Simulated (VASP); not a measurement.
# CaC2 (Fmmm) in VASP: a series of runs, part 2 of 2

VASP 6.6.1.

## 5. Single point, r2SCAN

This run uses another cell than the first one, of 14.22 Å³/atom.

File POSCAR:

```
CaC2
1.0
   -2.0300638043      2.0300638043      3.1962387411
    2.0300638043     -2.0300638043      3.1962387411
    1.6433849844      1.6433849844     -3.1962387411
Ca C
1 2
Direct
    0.0000000000      0.0000000000      0.0000000000
    0.5979128859      0.5979128859      0.0000000000
    0.4020871141      0.4020871141      0.0000000000
```

File INCAR.step1:

```
PREC     = Accurate       # precision mode
ENCUT    = 520            # plane-wave cutoff, eV
ISMEAR   = 0              # smearing method
SIGMA    = 0.05           # smearing width, eV
LREAL    = False          # projectors in reciprocal space
LASPH    = True           # aspherical terms in the spheres
NELM     = 100            # most SCF steps
NBANDS   = 16             # bands
GGA      = PE             # functional
ALGO     = Normal         # electronic algorithm
EDIFF    = 1E-4           # SCF threshold, eV
LWAVE    = True           # write WAVECAR
LCHARG   = False          # write CHGCAR
```

File INCAR.step2:

```
PREC     = Accurate       # precision mode
ENCUT    = 520            # plane-wave cutoff, eV
EDIFF    = 1E-6           # SCF threshold, eV
ISMEAR   = 0              # smearing method
SIGMA    = 0.05           # smearing width, eV
LREAL    = False          # projectors in reciprocal space
LASPH    = True           # aspherical terms in the spheres
NELM     = 100            # most SCF steps
ALGO     = Normal         # electronic algorithm
ISIF     = 2              # what is computed and relaxed
LWAVE    = False          # write WAVECAR
LCHARG   = False          # write CHGCAR
METAGGA  = R2SCAN         # meta-GGA
LMIXTAU  = True         
NBANDS   = 16             # bands
ISTART   = 1
```

File KPOINTS:

```
Automatic mesh
0
Gamma
  10 10 10
```

Potentials or basis: VASP PAW PBE potentials, release 64 (Ca_sv, C).

On the command line:

```sh
$ cat potpaw_PBE.64/Ca_sv/POTCAR potpaw_PBE.64/C/POTCAR > POTCAR
$ cp INCAR.step1 INCAR
$ mpirun -np 1 vasp_std > vasp.out
$ cp INCAR.step2 INCAR
$ mpirun -np 1 vasp_std > vasp.out
```

OUTCAR:

```text
PREC = Accurate
   ENCUT = 520
   EDIFF = 1E-6
   ISMEAR = 0
   LREAL = False
   LASPH = True
   NELM = 100
   ISIF = 2
   METAGGA = R2SCAN
   ISTART = 1

 ion  position               nearest neighbor table
   1  0.000  0.000  0.000-   2 2.41   3 2.41   2 2.41   3 2.41   2 2.57   3 2.57
   2  0.598  0.598  0.000-   3 1.25   1 2.41   1 2.41   1 2.57
   3  0.402  0.402  0.000-   2 1.25   1 2.41   1 2.41   1 2.57

  LATTYP: Found a face centered orthorhombic cell.
 ALAT       =     4.6481946663
 B/A-ratio  =     1.2352941177
 C/A-ratio  =     1.3752602765

  Lattice vectors:

 A1 = (   2.0300638043,  -2.0300638043,  -3.1962387411)
 A2 = (   1.6433849844,   1.6433849844,  -3.1962387411)
 A3 = (   3.6734487887,  -0.3866788199,   0.0000000000)

Analysis of symmetry for initial positions (statically):
=====================================================================
 Subroutine PRICEL returns:
 Original cell was already a primitive cell.

 Routine SETGRP: Setting up the symmetry group for a
 face centered orthorhombic supercell.

 Subroutine GETGRP returns: Found  8 space group operations
[... 166 lines left out ...]

 E-fermi :   2.5861     XC(G=0): -10.4428

 val. band max:        2.2388192945   @ k =   0.5000   0.5000   0.5000
 cond. band min:       3.0921193222   @ k =   0.0000   0.0000   0.5000
 fundamental gap:      0.8533000276
 Fermi energy:         2.5860720374

 k-point     1 :       0.0000    0.0000    0.0000
  band No.  band energies     occupation
      1     -38.0029      2.00000
      2     -18.2349      2.00000
      3     -18.1708      2.00000
      4     -18.0358      2.00000
      5     -12.1578      2.00000
      6      -1.1743      2.00000
[... 433 lines left out ...]
      3     -18.3198      2.00000
      4     -18.0791      2.00000
      5     -11.4276      2.00000
      6      -2.3050      2.00000
[... 8 lines left out ...]
     15      10.7490      0.00000
     16      12.1308      0.00000

 [... further k-points ...]

------------------------ aborting loop because EDIFF is reached ----------------------------------------

  FORCE on cell =-STRESS in cart. coord.  units (eV):
  Direction    XX          YY          ZZ          XY          YZ          ZX
  --------------------------------------------------------------------------------------
  -------------------------------------------------------------------------------------
  Total        5.2243014      5.2243014      0.7891198      5.5106985      0.0000000      0.0000000
  in kB      196.2413839    196.2413839     29.6418516    206.9993734      0.0000000      0.0000000
  external PRESSURE =     140.7082065 kB  Pullay stress =       0.0000000 kB

 VOLUME and BASIS-vectors are now :
 -----------------------------------------------------------------------------
  energy-cutoff  :      520.00
  volume of cell :       42.65
      direct lattice vectors                 reciprocal lattice vectors
    -2.030063804  2.030063804  3.196238741     0.028976197  0.275273875  0.156433871
     2.030063804 -2.030063804  3.196238741     0.275273875  0.028976197  0.156433871
     1.643384984  1.643384984 -3.196238741     0.304250072  0.304250072  0.000000000

 POSITION                                       TOTAL-FORCE (eV/Angst)
 -----------------------------------------------------------------------------------
      0.00000      0.00000      0.00000        -0.000000     -0.000000     -0.000000
      0.00000      0.00000      3.82214         0.000000      0.000000     -0.074496
      0.00000      0.00000      2.57033         0.000000      0.000000      0.074496
 -----------------------------------------------------------------------------------
    total drift:                                0.000000      0.000000     -0.000000

  FREE ENERGIE OF THE ION-ELECTRON SYSTEM (eV)
  ---------------------------------------------------
  free  energy   TOTEN  =       -26.6062921093 eV

  energy  without entropy=      -26.6062921093  energy(sigma->0) =      -26.60629211
```

OSZICAR.step1:

```text
N       E                     dE             d eps       ncg     rms          rms(c)
DAV:   1     0.118866885568E+03    0.11887E+03   -0.90749E+03  5480   0.109E+03
DAV:   2    -0.168532358470E+02   -0.13572E+03   -0.13016E+03  7200   0.274E+02
DAV:   3    -0.221775256240E+02   -0.53243E+01   -0.53051E+01  7024   0.540E+01
DAV:   4    -0.224008631442E+02   -0.22334E+00   -0.22326E+00  8664   0.920E+00
DAV:   5    -0.224029352360E+02   -0.20721E-02   -0.20720E-02  6952   0.927E-01    0.897E+00
DAV:   6    -0.198784670672E+02    0.25245E+01   -0.46200E+00  6008   0.134E+01    0.427E+00
DAV:   7    -0.196312224656E+02    0.24724E+00   -0.15343E+00  7336   0.687E+00    0.178E+00
DAV:   8    -0.196405019410E+02   -0.92795E-02   -0.21776E-01  6960   0.332E+00    0.425E-01
DAV:   9    -0.196339864234E+02    0.65155E-02   -0.44241E-02  6744   0.140E+00    0.148E-01
DAV:  10    -0.196342913809E+02   -0.30496E-03   -0.40601E-03  7208   0.401E-01    0.801E-02
DAV:  11    -0.196343813608E+02   -0.89980E-04   -0.17862E-04  6624   0.933E-02
   1 F= -.19634381E+02 E0= -.19634381E+02  d E =-.499039E-11
```

Wall time 13 min (1 thread of Oxide Virtual Turin-like, shared host); peak memory 0.23 GiB.

Results:

```yaml
Free_energy: -26.6063 eV
Pressure: 14.1 GPa
Largest_force: 0.074 eV/Å
Band_gap_on_the_k_mesh: 0.85 eV (least direct gap 1.52 eV)
```

Forces on the atoms (eV/Å):
```
Ca   0.000  0.000  0.000
C    0.000  0.000 -0.074
C    0.000  0.000  0.074
```

Stress tensor (GPa, compression positive):
```
19.62 20.70  0.00
20.70 19.62  0.00
 0.00  0.00  2.96
```

Caveat: the stress differs along the axes, from 3 to 20 GPa; the PAW data sets were made with another functional, which shifts forces and pressure a little.

## 6. Single point, r2SCAN

This run uses another cell than the first one, of 14.34 Å³/atom.

File POSCAR:

```
CaC2
1.0
   -1.9333940993      1.9333940993      3.1962387411
    1.9333940993     -1.9333940993      3.1962387411
    1.7400546894      1.7400546894     -3.1962387411
Ca C
1 2
Direct
    0.0000000000      0.0000000000      0.0000000000
    0.5979128859      0.5979128859      0.0000000000
    0.4020871141      0.4020871141      0.0000000000
```

File INCAR.step1:

```
ALGO     = Normal         # electronic algorithm
EDIFF    = 1E-4           # SCF threshold, eV
ENCUT    = 520            # plane-wave cutoff, eV
GGA      = PE             # functional
ISMEAR   = 0              # smearing method
LASPH    = True           # aspherical terms in the spheres
LCHARG   = False          # write CHGCAR
LREAL    = False          # projectors in reciprocal space
LWAVE    = True           # write WAVECAR
NBANDS   = 16             # bands
NELM     = 60             # most SCF steps
PREC     = Accurate       # precision mode
SIGMA    = 0.05           # smearing width, eV
```

File INCAR.step2:

```
ALGO     = Normal         # electronic algorithm
EDIFF    = 1E-6           # SCF threshold, eV
ENCUT    = 520            # plane-wave cutoff, eV
ISIF     = 2              # what is computed and relaxed
ISMEAR   = 0              # smearing method
ISTART   = 1            
LASPH    = True           # aspherical terms in the spheres
LCHARG   = False          # write CHGCAR
LMIXTAU  = True         
LREAL    = False          # projectors in reciprocal space
LWAVE    = False          # write WAVECAR
METAGGA  = R2SCAN         # meta-GGA
NBANDS   = 16             # bands
NELM     = 60             # most SCF steps
PREC     = Accurate       # precision mode
SIGMA    = 0.05           # smearing width, eV
```

File KPOINTS:

```
k-points
0
Gamma
  10 10 10
```

Potentials or basis: VASP PAW PBE potentials, release 64 (Ca_sv, C).

On the command line:

```sh
$ cat potpaw_PBE.64/Ca_sv/POTCAR potpaw_PBE.64/C/POTCAR > POTCAR
$ cp INCAR.step1 INCAR
$ mpirun -np 1 vasp_std > vasp.out
$ cp INCAR.step2 INCAR
$ mpirun -np 1 vasp_std > vasp.out
```

Run time: 14 min. Hardware: 1 thread of Oxide Virtual Turin-like, shared host; peak memory 0.23 GiB.

It converged, with:

```
Free energy            : -27.0583 eV
Pressure               : 8.9 GPa
Largest force          : 0.047 eV/Å
Band gap on the k mesh : 1.04 eV (least direct gap 1.96 eV)
```

Forces in eV/Å, atoms in the order of the input:
```
Ca   0.000  0.000  0.000
C    0.000  0.000 -0.047
C    0.000  0.000  0.047
```

Stress tensor (GPa, compression positive):
```
12.07  9.26  0.00
 9.26 12.07  0.00
 0.00  0.00  2.58
```

Levels at points of the mesh, in eV from the valence-band top:
| k point | band 7 | band 8 | band 9 | band 10 | band 11 | band 12 |
| --- | --- | --- | --- | --- | --- | --- |
| (0.00, 0.00, 0.00) | -2.69 | -1.21 | -0.98 | 2.84 | 4.00 | 4.65 |
| (0.50, 0.00, 0.00) | -2.86 | -2.23 | -1.16 | 5.06 | 6.28 | 6.85 |
| (0.50, 0.50, 0.00) | -3.23 | -1.61 | -1.61 | 1.04 | 5.94 | 7.64 |
| (0.00, 0.00, 0.50) | -2.79 | -2.02 | -0.93 | 1.04 | 5.54 | 7.50 |
| (0.50, 0.50, 0.50) | -1.75 | -1.73 | 0.00 | 3.56 | 6.46 | 6.53 |

Caveat: the stress differs along the axes, from 3 to 12 GPa; the PAW data sets were made with another functional, which shifts forces and pressure a little.

## 7. Summary

| cell | gap on the mesh (eV) | pressure (GPa) | largest force (eV/Å) |
| --- | --- | --- | --- |
| a = 4.206, b = 4.206, c = 3.873 Å, angles 128.8, 128.8, 81.1°, 3 atoms | 0.10 | 30.0 | 0.18 |
| a = 4.119, b = 4.119, c = 3.952 Å, angles 128.9, 128.9, 78.2°, 3 atoms | 0.33 | 21.6 | 0.22 |
| a = 4.389, b = 4.389, c = 3.873 Å, angles 126.9, 126.9, 86.5°, 3 atoms | 0.53 | 23.6 | 0.07 |
| a = 4.296, b = 4.296, c = 3.952 Å, angles 127.0, 127.0, 83.9°, 3 atoms | 0.85 | 14.1 | 0.07 |
| a = 4.206, b = 4.206, c = 4.034 Å, angles 127.0, 127.0, 81.1°, 3 atoms | 1.04 | 8.9 | 0.05 |

Alike in all rows: task single point; level r2SCAN; potentials or basis VASP PAW PBE potentials, release 64 (Ca_sv, C); no spin polarisation; k mesh 10 × 10 × 10; cutoff (eV) 520; smearing gaussian 0.05 eV.

Caveats: the PAW data sets were made with another functional, which shifts forces and pressure a little; the stress differs along the axes, from 5 to 43 GPa (at least some runs); the stress differs along the axes, from 4 to 30 GPa (at least some runs); the stress differs along the axes, from 4 to 34 GPa (at least some runs); the stress differs along the axes, from 3 to 20 GPa (at least some runs); the stress differs along the axes, from 3 to 12 GPa (at least some runs).

Absolute energies hang on the potentials; compare differences alone.
